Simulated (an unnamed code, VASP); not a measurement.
# Cross-check of ZrSe2 between VASP and the unnamed code

One calculation is typed for both programs; each brings its own data sets. How far apart do they land? The two relaxations start from unlike cells of this crystal (the structure described is the unnamed code's start), so only their ends are compared.

Calculated with the unnamed code; plane waves, with VASP 6.6.1 beside it; PBE.

**1. Set-up**

The structure is trigonal, space group P-3m1 (No. 164). Conventional cell: a = 3.731 Å, b = 3.731 Å, c = 6.137 Å, α = 90.00°, β = 90.00°, γ = 120.00°. Nearest to Zr lie 6 Se at 2.68 Å. Se has 3 Zr at 2.68 Å nearest. Farther neighbours and most contacts between anions are not listed.

Structure file:

```xyz
3
Lattice="3.7307 0.0000 0.0000 -1.8654 3.2309 0.0000 0.0000 0.0000 6.1369" Properties=species:S:1:pos:R:3 pbc="T T T"
Zr    0.0000    0.0000    0.0000
Se    0.0000    2.1539    1.5866
Se    1.8654    1.0770    4.5504
```

**2. VASP: relaxation of cell and atoms, PBE**

The relaxed volume is the usual yardstick between codes: in a stiff, nearly cubic crystal its relative difference is about their pressure difference at one cell divided by the bulk modulus.

Lines of VASP's logs that name or quote its potential files are left out.

The input, INCAR:

```
SYSTEM = ZrSe2
PREC = Accurate
ENCUT = 500
EDIFF = 1E-07
NELM = 120
ISMEAR = 0
SIGMA = 0.02
LREAL = .FALSE.
ALGO = Normal
GGA = PE
NBANDS = 18
LASPH = .TRUE.
LORBIT = 11
LWAVE = .FALSE.
LCHARG = .FALSE.
ISIF = 3
IBRION = 2
NSW = 80
EDIFFG = -0.005
GGA_COMPAT = .FALSE.
NELMIN = 4
EFERMI = MIDGAP
KPAR = 2
```

The input, POSCAR:

```
ZrSe2
1.0
    3.8009043459      0.0000000000      0.0000000000
   -1.9004521729      3.2916800310      0.0000000000
    0.0000000000      0.0000000000      6.8339805745
Zr Se
1 2
Direct
    0.0000000000      0.0000000000      0.0000000000
    0.3333333333      0.6666666667      0.2316542950
    0.6666666667      0.3333333333      0.7683457050
```

The input, KPOINTS:

```
Automatic mesh
0
Gamma
9 9 6
0 0 0
```

The projector-augmented-wave data sets are Zr_sv and Se (PBE family, release 64).

Launch:

```
$ mpirun -np 2 vasp_std
```

Numbers of over 12 decimals in the logs are rounded to 6 here.

What it wrote:

```text
[banner, memory and clock lines left out]
running    2 mpi-ranks, on    1 nodes
 distrk:  each k-point on    1 cores,    2 groups
 distr:  one band on    1 cores,    1 groups

 POSCAR found type information on POSCAR ZrSe
 POSCAR found :  2 types and       3 ions
 LDA part: xc-table for (Slater+PW92), standard interpolation
 POSCAR, INCAR and KPOINTS ok, starting setup
 FFT: planning ... GRIDC
 FFT: planning ... GRID_SOFT
 FFT: planning ... GRID
 WAVECAR not read
 entering main loop
       N       E                     dE             d eps       ncg     rms          rms(c)
DAV:   1     0.169762079474E+03    0.16976E+03   -0.11239E+04  2232   0.116E+03
DAV:   2    -0.104363000921E+02   -0.18020E+03   -0.17648E+03  2874   0.271E+02
DAV:   3    -0.209643930078E+02   -0.10528E+02   -0.10482E+02  3628   0.605E+01
DAV:   4    -0.212872300365E+02   -0.32284E+00   -0.32240E+00  3212   0.859E+00
DAV:   5    -0.212926283695E+02   -0.53983E-02   -0.53956E-02  3374   0.102E+00    0.127E+01
DAV:   6    -0.196585842298E+02    0.16340E+01   -0.58053E+00  2502   0.130E+01    0.504E+00
DAV:   7    -0.196041185199E+02    0.54466E-01   -0.44423E-01  2940   0.370E+00    0.254E+00
DAV:   8    -0.196003242523E+02    0.37943E-02   -0.97923E-02  2820   0.184E+00    0.449E-01
DAV:   9    -0.196016102623E+02   -0.12860E-02   -0.99813E-03  2744   0.693E-01    0.254E-01
DAV:  10    -0.196019721223E+02   -0.36186E-03   -0.10138E-03  3054   0.246E-01    0.829E-02
DAV:  11    -0.196019892752E+02   -0.17153E-04   -0.49800E-05  2872   0.408E-02    0.274E-02
DAV:  12    -0.196020121089E+02   -0.22834E-04   -0.43884E-05  2458   0.376E-02    0.115E-02
DAV:  13    -0.196020158495E+02   -0.37406E-05   -0.41261E-06  2808   0.114E-02    0.158E-03
DAV:  14    -0.196020160210E+02   -0.17151E-06   -0.50436E-07  2678   0.395E-03    0.807E-04
DAV:  15    -0.196020160080E+02    0.13018E-07   -0.40821E-08  1842   0.139E-03
   1 F= -.19602016E+02 E0= -.19602016E+02  d E =-.196020E+02
 curvature:   0.00 expect dE= 0.000E+00 dE for cont linesearch  0.000E+00
 trial: gam= 0.00000 g(F)=  0.857E-06 g(S)=  0.700E-05 ort = 0.000E+00 (trialstep = 0.100E+01)
 search vector abs. value=  0.786E-05
 bond charge predicted
       N       E                     dE             d eps       ncg     rms          rms(c)
DAV:   1    -0.196020463009E+02   -0.30280E-04   -0.92877E-04  2356   0.241E-01    0.380E-02
DAV:   2    -0.196020242784E+02    0.22022E-04   -0.87756E-05  2568   0.699E-02    0.143E-02
DAV:   3    -0.196020199127E+02    0.43657E-05   -0.11808E-05  3074   0.196E-02    0.485E-03
DAV:   4    -0.196020192089E+02    0.70383E-06   -0.31150E-06  3560   0.101E-02    0.397E-03
DAV:   5    -0.196020189287E+02    0.28018E-06   -0.19437E-07  2286   0.287E-03    0.155E-03
DAV:   6    -0.196020186280E+02    0.30074E-06   -0.28580E-07  2718   0.261E-03    0.414E-04
DAV:   7    -0.196020186348E+02   -0.68521E-08   -0.15550E-08  1304   0.738E-04
   2 F= -.19602019E+02 E0= -.19602019E+02  d E =-.262679E-05
 trial-energy change:   -0.000003  1 .order   -0.000003   -0.000008    0.000002
 step:   0.7766(harm=  0.8345)  dis= 0.00011  next Energy=   -19.602019 (dE=-0.281E-05)
 reached required accuracy - stopping structural energy minimisation
```

OUTCAR, selected parts (step 2):

```text
ion  position               nearest neighbor table
   1  0.000  0.000  0.000-   2 2.71   3 2.71   3 2.71   2 2.71   3 2.71   2 2.71
   2  0.333  0.667  0.232-   1 2.71   1 2.71   1 2.71
   3  0.667  0.333  0.768-   1 2.71   1 2.71   1 2.71

  LATTYP: Found a hexagonal cell.
 ALAT       =     3.8009043459
 C/A-ratio  =     1.7979880451

 Subroutine GETGRP returns: Found 12 space group operations
 (whereof 12 operations were pure point group operations)

The static configuration has the point symmetry D_3d.

 Found     62 irreducible k-points:

   k-points           NKPTS =     62   k-points in BZ     NKDIM =     62   number of bands    NBANDS=     18

   dimension x,y,z NGX =    28 NGY =   28 NGZ =   50
   dimension x,y,z NGXF=    56 NGYF=   56 NGZF=  100

   ENCUT  =  500.0 eV  36.75 Ry    6.06 a.u.   6.93  6.93 12.46*2*pi/ulx,y,z

   NELECT =      24.0000    total number of electrons

 k-points in reciprocal lattice and weights: Automatic mesh
   0.00000000  0.00000000  0.00000000       0.002
   0.11111111 -0.00000000  0.00000000       0.012
   0.22222222 -0.00000000  0.00000000       0.012
   0.33333333  0.00000000  0.00000000       0.012
   0.44444444 -0.00000000  0.00000000       0.012
   0.11111111  0.11111111  0.00000000       0.012
   0.22222222  0.11111111  0.00000000       0.025
   0.33333333  0.11111111  0.00000000       0.025
   0.44444444  0.11111111  0.00000000       0.012
[...]
0.33333333  0.22222222  0.50000000       0.025
   0.33333333  0.33333333  0.50000000       0.004

 average (electrostatic) potential at core
       1 -81.2170       2 -54.2859       3 -54.2859

 E-fermi :   3.4717

 k-point     1 :       0.0000    0.0000    0.0000
  band No.  band energies     occupation
    ...
      8       0.7496      2.00000
      9       0.7496      2.00000
     10       2.7810      2.00000
     11       3.2543      2.00000
     12       3.2543      2.00000
     13       4.3659      0.00000
     14       4.3659      0.00000
     15       4.7907      0.00000
     16       7.6360      0.00000
     17       7.6360      0.00000
    ...

 k-point     2 :       0.1111   -0.0000    0.0000
  band No.  band energies     occupation
    ...
      8       0.5133      2.00000
      9       0.8076      2.00000
     10       2.3436      2.00000
     11       2.8606      2.00000
     12       2.9050      2.00000
     13       4.4168      0.00000
     14       4.7891      0.00000
     15       5.0188      0.00000
     16       7.1587      0.00000
     17       7.5755      0.00000
    ...

 k-point     3 :       0.2222   -0.0000    0.0000
  band No.  band energies     occupation
    ...
      8       0.1629      2.00000
      9       0.9156      2.00000
     10       0.9719      2.00000
     11       2.3652      2.00000
     12       2.7406      2.00000
     13       4.1927      0.00000
     14       5.3314      0.00000
     15       5.4463      0.00000
     16       7.1339      0.00000
     17       7.5961      0.00000
    ...

  Total       -0.0117850     -0.0117850     -0.0009920     -0.0000000     -0.0000000      0.0000000
  in kB       -0.2207549     -0.2207549     -0.0185823     -0.0000000     -0.0000000      0.0000000
  external PRESSURE =      -0.1533640 kB  Pullay stress =       0.0000000 kB

  energy-cutoff  :      500.00
  volume of cell :       85.53
      direct lattice vectors                 reciprocal lattice vectors
     3.800930335  0.000000000 -0.000000000     0.263093483  0.151897079 -0.000000000
    -1.900465167  3.291702538  0.000000000    -0.000000000  0.303794158  0.000000000
     0.000000000  0.000000000  6.836272859     0.000000000 -0.000000000  0.146278538

 POSITION                                       TOTAL-FORCE (eV/Angst)
 -----------------------------------------------------------------------------------
      0.00000      0.00000      6.83627        -0.000000     -0.000000      0.000000
     -0.00000      2.19447      1.58380        -0.000000      0.000000     -0.003704
      1.90047      1.09723      5.25248         0.000000     -0.000000      0.003704
 -----------------------------------------------------------------------------------
    total drift:                               -0.000000      0.000000      0.000000

  FREE ENERGIE OF THE ION-ELECTRON SYSTEM (eV)
  ---------------------------------------------------
  free  energy   TOTEN  =       -19.6020186348 eV

  energy  without entropy=      -19.6020186348  energy(sigma->0) =      -19.60201863

 reached required accuracy - stopping structural energy minimisation

 total charge
# of ion       s       p       d       tot
------------------------------------------
    1        2.167   6.006   1.439   9.611
    2        1.462   2.395   0.026   3.883
    3        1.462   2.395   0.026   3.883
--------------------------------------------------
tot          5.091  10.796   1.490  17.377

[... 3 further parts left out ...]
```

CONTCAR:

```
ZrSe2
   1.00000000000000
     3.8009303346040473    0.0000000000000004   -0.0000000000000000
    -1.9004651672520230    3.2917025378842775    0.0000000000000000
     0.0000000000000000    0.0000000000000000    6.8362728591351258
  Zr              Se
     1     2
Direct
     0.0000000000000000    0.0000000000000000    1.0000000000000000
     0.3333333332999970    0.6666666667000030    0.2316753379173774
     0.6666666667000030    0.3333333332999970    0.7683246620826226
```

The run keeps the 12 symmetry operations of its start, so it cannot find a distortion of lower symmetry.

**3. The unnamed code: relaxation of cell and atoms, PBE**

The unnamed code runs on its default PAW (the set named soft_2) files.

Its own start cell and the same functional, mesh and smearing now go to the unnamed code, which takes its cutoff from its data sets.

The input, input.yaml:

```yaml
crystal:
  lattice:
    - [3.7307019575, 0.0, 0.0]
    - [-1.8653509787, 3.2308826691, 0.0]
    - [0.0, 0.0, 6.1369308022]
  atoms:
    - { symbol: Zr, position: [0.0, 0.0, 0.0] }
    - { symbol: Se, position: [0.3333333333, 0.6666666667, 0.2585256158] }
    - { symbol: Se, position: [0.6666666667, 0.3333333333, 0.7414743842] }
kpoints:
  mp_grid: { grid: [9, 9, 6] }
hamiltonian:
  xc: pbe
scf:
  occupations: { method: gaussian, width: 0.02 }
output:
  forces: true
  stress: true
  eigenvalues: true
relax:
  adjacent_minimum: "off"
  f_tol: 0.001
  max_steps: 60
  cell: { stress_tol: 0.01 }
```

Launch:

```
$ dft run input.yaml --threads 4 --pin off --max-ram 16384MiB --backend cpu --events-out ev --progress --plain --runs-dir out
```

What it wrote:

```text
Engine: dft, aarch64-unknown-linux-gnu
Pseudopotentials: kind: paw
Pseudopotential: Zr, paw, valence charge 12, recommended cutoff 420 eV (normal), Zr.paw
Pseudopotential: Se, paw, valence charge 16, recommended cutoff 420 eV (normal), Se.paw
Functional definition: PBE
  parameter kappa = 0.804
  parameter beta = 0.066725
  exchange = pbe_x(kappa = kappa, mu = beta*pi^2/3)
  correlation = pbe_c(beta = beta)
Crystal: 3 atoms, lattice volume = 73.971 Å³
Basis set: ecut = 420 eV, 1449 PW (Γ), exchange–correlation on 50×50×90 points (8 copies of the dense FFT grid, shifted against one another)
Bands: 27, of which v1, the nominal top of the filled ones, is band 22 counted from 1 (21 counted from 0)
Symmetry: 12 space group operations
Space group: P-3m1 (ITA 164), of the structure as read, at distance tolerance 4.2e-5 Å
k-points: 62 of 486
Non-local potential: Zr, projectors of the file, l = 0: 3, l = 1: 2, l = 2: 2, l = 3: 2
Non-local potential: Se, projectors of the file, l = 0: 2, l = 1: 2, l = 2: 3, l = 3: 1
PAW form: soft (Blöchl's): semilocal exchange-correlation on the pseudo side does not see the compensation charge
PAW one-centre angular grid: Zr, 590 points (default); XC on 64 Gauss nodes
PAW one-centre angular grid: Se, 590 points (default); XC on 64 Gauss nodes
Initial density: superposition of atomic densities (neutral atoms: chi_scale 0, normalization atom), corrected by the library's trained network
Initial wavefunctions: pseudopotential atomic-orbital guess
Functional: x = pbe(κ = 0.804, μ = 0.219515), c = pbe(β = 0.066725)
SCF iter   1: F=—  HF=-15126.011007 eV  |F-HF|=—  |Δ(HF+E_count)|=         —  Δρ=1.25e-3  dr2=1.44e-3  ethr=1.77e-3  ⟨swp⟩=6.1  Hψ=6653  notcnv=0
preconditioner: auto → Resta (q_TF=auto, 2.502 Å⁻¹)  ε∞=5.6  [insulator: Δε(μ)=0.215 eV  Ē_g=8.026 eV  σ=0.020 eV  W_gap=1.00  n_scr=22 (ndim 8)  ℏωp=17.3 eV  f_vac=0.042  D(μ)=0.00/eV (n_scr^D=0)  ε∞_Penn≈5.6]
SCF iter   2: F=—  HF=-15126.011070 eV  |F-HF|=—  |Δ(HF+E_count)|=   6.31e-5  Δρ=6.72e-4  dr2=1.86e-4  ethr=3.28e-6  ⟨swp⟩=2.0  Hψ=3499  notcnv=0  defer=50
SCF iter   3: F=—  HF=-15126.011194 eV  |F-HF|=—  |Δ(HF+E_count)|=   1.24e-4  Δρ=3.16e-4  dr2=5.29e-5  ethr=4.22e-7  ⟨swp⟩=3.0  Hψ=2908  notcnv=0  defer=51
SCF iter   4: F=—  HF=-15126.011234 eV  |F-HF|=—  |Δ(HF+E_count)|=   4.00e-5  Δρ=6.46e-5  dr2=4.03e-6  ethr=1.20e-7  ⟨swp⟩=2.0  Hψ=2107  notcnv=0  defer=51
SCF iter   5: F=—  HF=-15126.011236 eV  |F-HF|=—  |Δ(HF+E_count)|=   2.40e-6  Δρ=2.06e-5  dr2=3.91e-7  ethr=9.15e-9  ⟨swp⟩=2.4  Hψ=2337  notcnv=0  defer=51
SCF iter   6: F=-15126.011237 eV  HF=-15126.011237 eV  |F-HF|=3.49e-8  |Δ(HF+E_count)|=   2.78e-7  Δρ=6.43e-6  dr2=2.79e-8  ethr=2.27e-10  ⟨swp⟩=7.7  Hψ=7189  notcnv=0
SCF 1 converged in 6 iterations: F = -15126.011237 eV  dr2 = 2.79e-8
  greatest PAW one-centre occupation: 1.000 electrons in one spin orbital (limit 2), on the Se atom at site 2 (counted from 0), in its partial waves of l = 2
relax step   1: F+E_penalty+E_count = -15126.01123657 eV  Δ(F+E_penalty+E_count) = +0.000e0 eV  max|allowed force component| = 1.814e-1 eV/Å  Δτ_max = 0.0000 Å  P = +3.383 GPa  Ω = 73.971 Å³  (6 SCF iters, dr2 threshold 1.00e-7 eV, accepted)
[...]
relax step  13: F+E_penalty+E_count = -15126.07287284 eV  Δ(F+E_penalty+E_count) = +1.097e-5 eV  max|allowed force component| = 6.164e-4 eV/Å  Δτ_max = 0.0057 Å  P = +0.004 GPa  Ω = 86.064 Å³  energy of the carried Pulay correction = -9.219e-5 eV  (7 SCF iters, dr2 threshold 1.23e-9 eV, accepted)
[...]
relax step  14: F+E_penalty+E_count = -15126.07286750 eV  Δ(F+E_penalty+E_count) = +5.333e-6 eV  max|allowed force component| = 1.203e-4 eV/Å  Δτ_max = 0.0010 Å  P = +0.000 GPa  Ω = 86.129 Å³  energy of the carried Pulay correction = -9.813e-5 eV  (9 SCF iters, accepted)
[...]
relax step  15: F+E_penalty+E_count = -15126.07296876 eV  Δ(F+E_penalty+E_count) = -1.013e-4 eV  max|allowed force component| = 7.150e-5 eV/Å  Δτ_max = 0.0000 Å  P = +0.000 GPa  Ω = 86.129 Å³  stress off target by 9.83e-4 GPa  SCF on the basis re-selected at this cell (its energy is not comparable with the rows above)  (8 SCF iters)
basis re-selected at this cell: Δ(F+E_penalty+E_count) = -1.013e-4 eV, ΔP = -0.000 GPa vs the last step (what re-selecting the basis moved, of the pressure what is left beyond the Pulay correction that the steps carried, after the strain that the cell walked since its last selection, with what the two solves' SCF thresholds leave and, on support functions, any second-order correction that the steps lacked; it is no m [...]
SCF converged after 8 iterations
Free energy (F): -15126.072969 eV
Harris-Foulkes:  -15126.072969 eV  (|F-HF|=7.28e-12)
Internal energy: -15126.072969 eV  (E = F + TS)
E sigma→0 (E₀):  -15126.072969 eV
Fermi energy:    7.418046 eV
--- Per-component energies (eV) ---
  E_band       = -960.401798
  E_kinetic    = 569.059877
  E_local      = -6578.181535  (includes V_loc(G=0)·N_el)
  E_nonlocal   = -1114.086126
  E_hartree    = 3095.577578
  E_xc         = -370.685001
  E_vxc        = -387.940059  (∫ρ·V_xc dr)
  E_paw        = -6775.299813  (= ΣΔE_a)
  E_vpaw       = 359.592081  (= ΣTr[D̂ρ^β])
  E_aug_tail   = -0.001170  (compensation charges beyond the density's cutoff)
  E_ewald      = -3952.456779
  E_smearing   = -0.000000  (= −TS)
  E_closure    = -0.000000  (closes the sum)
  Σ components = -15126.072969   (vs F -15126.072969, Δ=0.00e0)
--- Forces (eV/Å), atoms counted from 1 ---
  atom   1  Zr     0.00000000     0.00000000     0.00000000
  atom   2  Se     0.00000000     0.00000000     0.00007150
  atom   3  Se    -0.00000000    -0.00000000    -0.00007150
  max |Σ_I F_I| component: 2.31e-18 eV/Å
--- Stress (GPa, compression-positive) ---
       -0.000459      -0.000000      -0.000000
       -0.000000      -0.000459      -0.000000
       -0.000000      -0.000000       0.000983
  P = ⅓ Tr σ = 0.0000 GPa (0.000 kbar)
--- Band table (eV; the first three rows and the last of 62) ---
  k-point 0: bands = [... 18 lower, 4.6933, 6.6896, 7.1980, 7.1980, 8.3131, 8.3131, 8.7417, 11.5955, ... 1 higher]
  k-point 1: bands = [... 18 lower, 4.6963, 6.3826, 7.1863, 7.1863, 8.3114, 8.3114, 8.8677, 11.6266, ... 1 higher]
  k-point 2: bands = [... 18 lower, 4.7024, 5.8225, 7.1630, 7.1630, 8.3078, 8.3078, 9.0254, 11.6900, ... 1 higher]
  k-point 61: bands = [... 18 lower, 3.8528, 5.1169, 5.1495, 5.1495, 9.0482, 9.4933, 9.4933, 11.8250, ... 1 higher]
--- Relaxed structure (13 steps of the walk, 12 accepted, 2 SCFs on fresh bases) ---
  F+E_penalty+E_count = -15126.07296876 eV   max|allowed force component| = 7.150e-5 eV/Å   (the final SCF, on the basis selected at the relaxed cell)
  cell:  # Å, volume = 86.1294 Å³
    - [3.799483, -2.939975703723305e-11, 0]
    - [-1.899742, 3.290449, 0]
    - [0, 0, 6.889250]
  atoms:
    - { symbol: Zr, position: [0, 0, 0] }
    - { symbol: Se, position: [0.333333, 0.666667, 0.229703] }
    - { symbol: Se, position: [0.666667, 0.333333, 0.770297] }
```

Run time: 30 s. Hardware: 4 threads of Arm Neoverse V1, shared host; peak memory 0.49 GiB.

**4. Differences**

Known differences besides the potentials themselves: the data sets hold 44 valence electrons in the unnamed code (on its default PAW (the set named soft_2) files) and 24 in VASP; the cutoff is 420 eV in the unnamed code and 500 eV in VASP; the unnamed code adds a Pulay correction to the stress that steers its cell, VASP none. Total energies have different zeros and are not compared.

The two programs side by side:

```
                                         quantity  unnamed  VASP  difference
                                      volume (Å³)   86.13  85.53     +0.70 %
edge a after relaxation, in the typed setting (Å)   3.800  3.801     -0.04 %
edge c after relaxation, in the typed setting (Å)   6.889  6.836     +0.77 %
```

**5. What came out**

| Quantity | Value |
| --- | --- |
| difference in edge c after relaxation, in the typed setting (relaxation of cell and atoms, PBE) | 0.77 % |

What this shows: The difference in edge c after relaxation, in the typed setting is 0.77 % (relaxation of cell and atoms, PBE), within the 1.2 % picked in this series as the mark of a large difference, as far as the stopping tolerances let one tell. The data sets hold unlike numbers of valence electrons (44 in the unnamed code and 24 in VASP), so part of the differences may come from the potentials. 3 further pairs of this series are not shown here. Such differences can come from data sets, numerical settings and the points named under the comparisons, not from the functional's error against experiment.

[Lines on the potential files, build, host, timing and source positions are cut from VASP's logs without a mark.]

[Logs are printed without paths, hosts, clocks, repeated set-up lines and the standing remarks that a program may print on its own settings, such as how far it seeks lower states.]

[Hosts, paths, dates, database ids (printed as entryN), source tags and the programs' standing remarks are cut or masked in the printed files.]

[VASP runs that did not converge can be left out without a line of their own.]
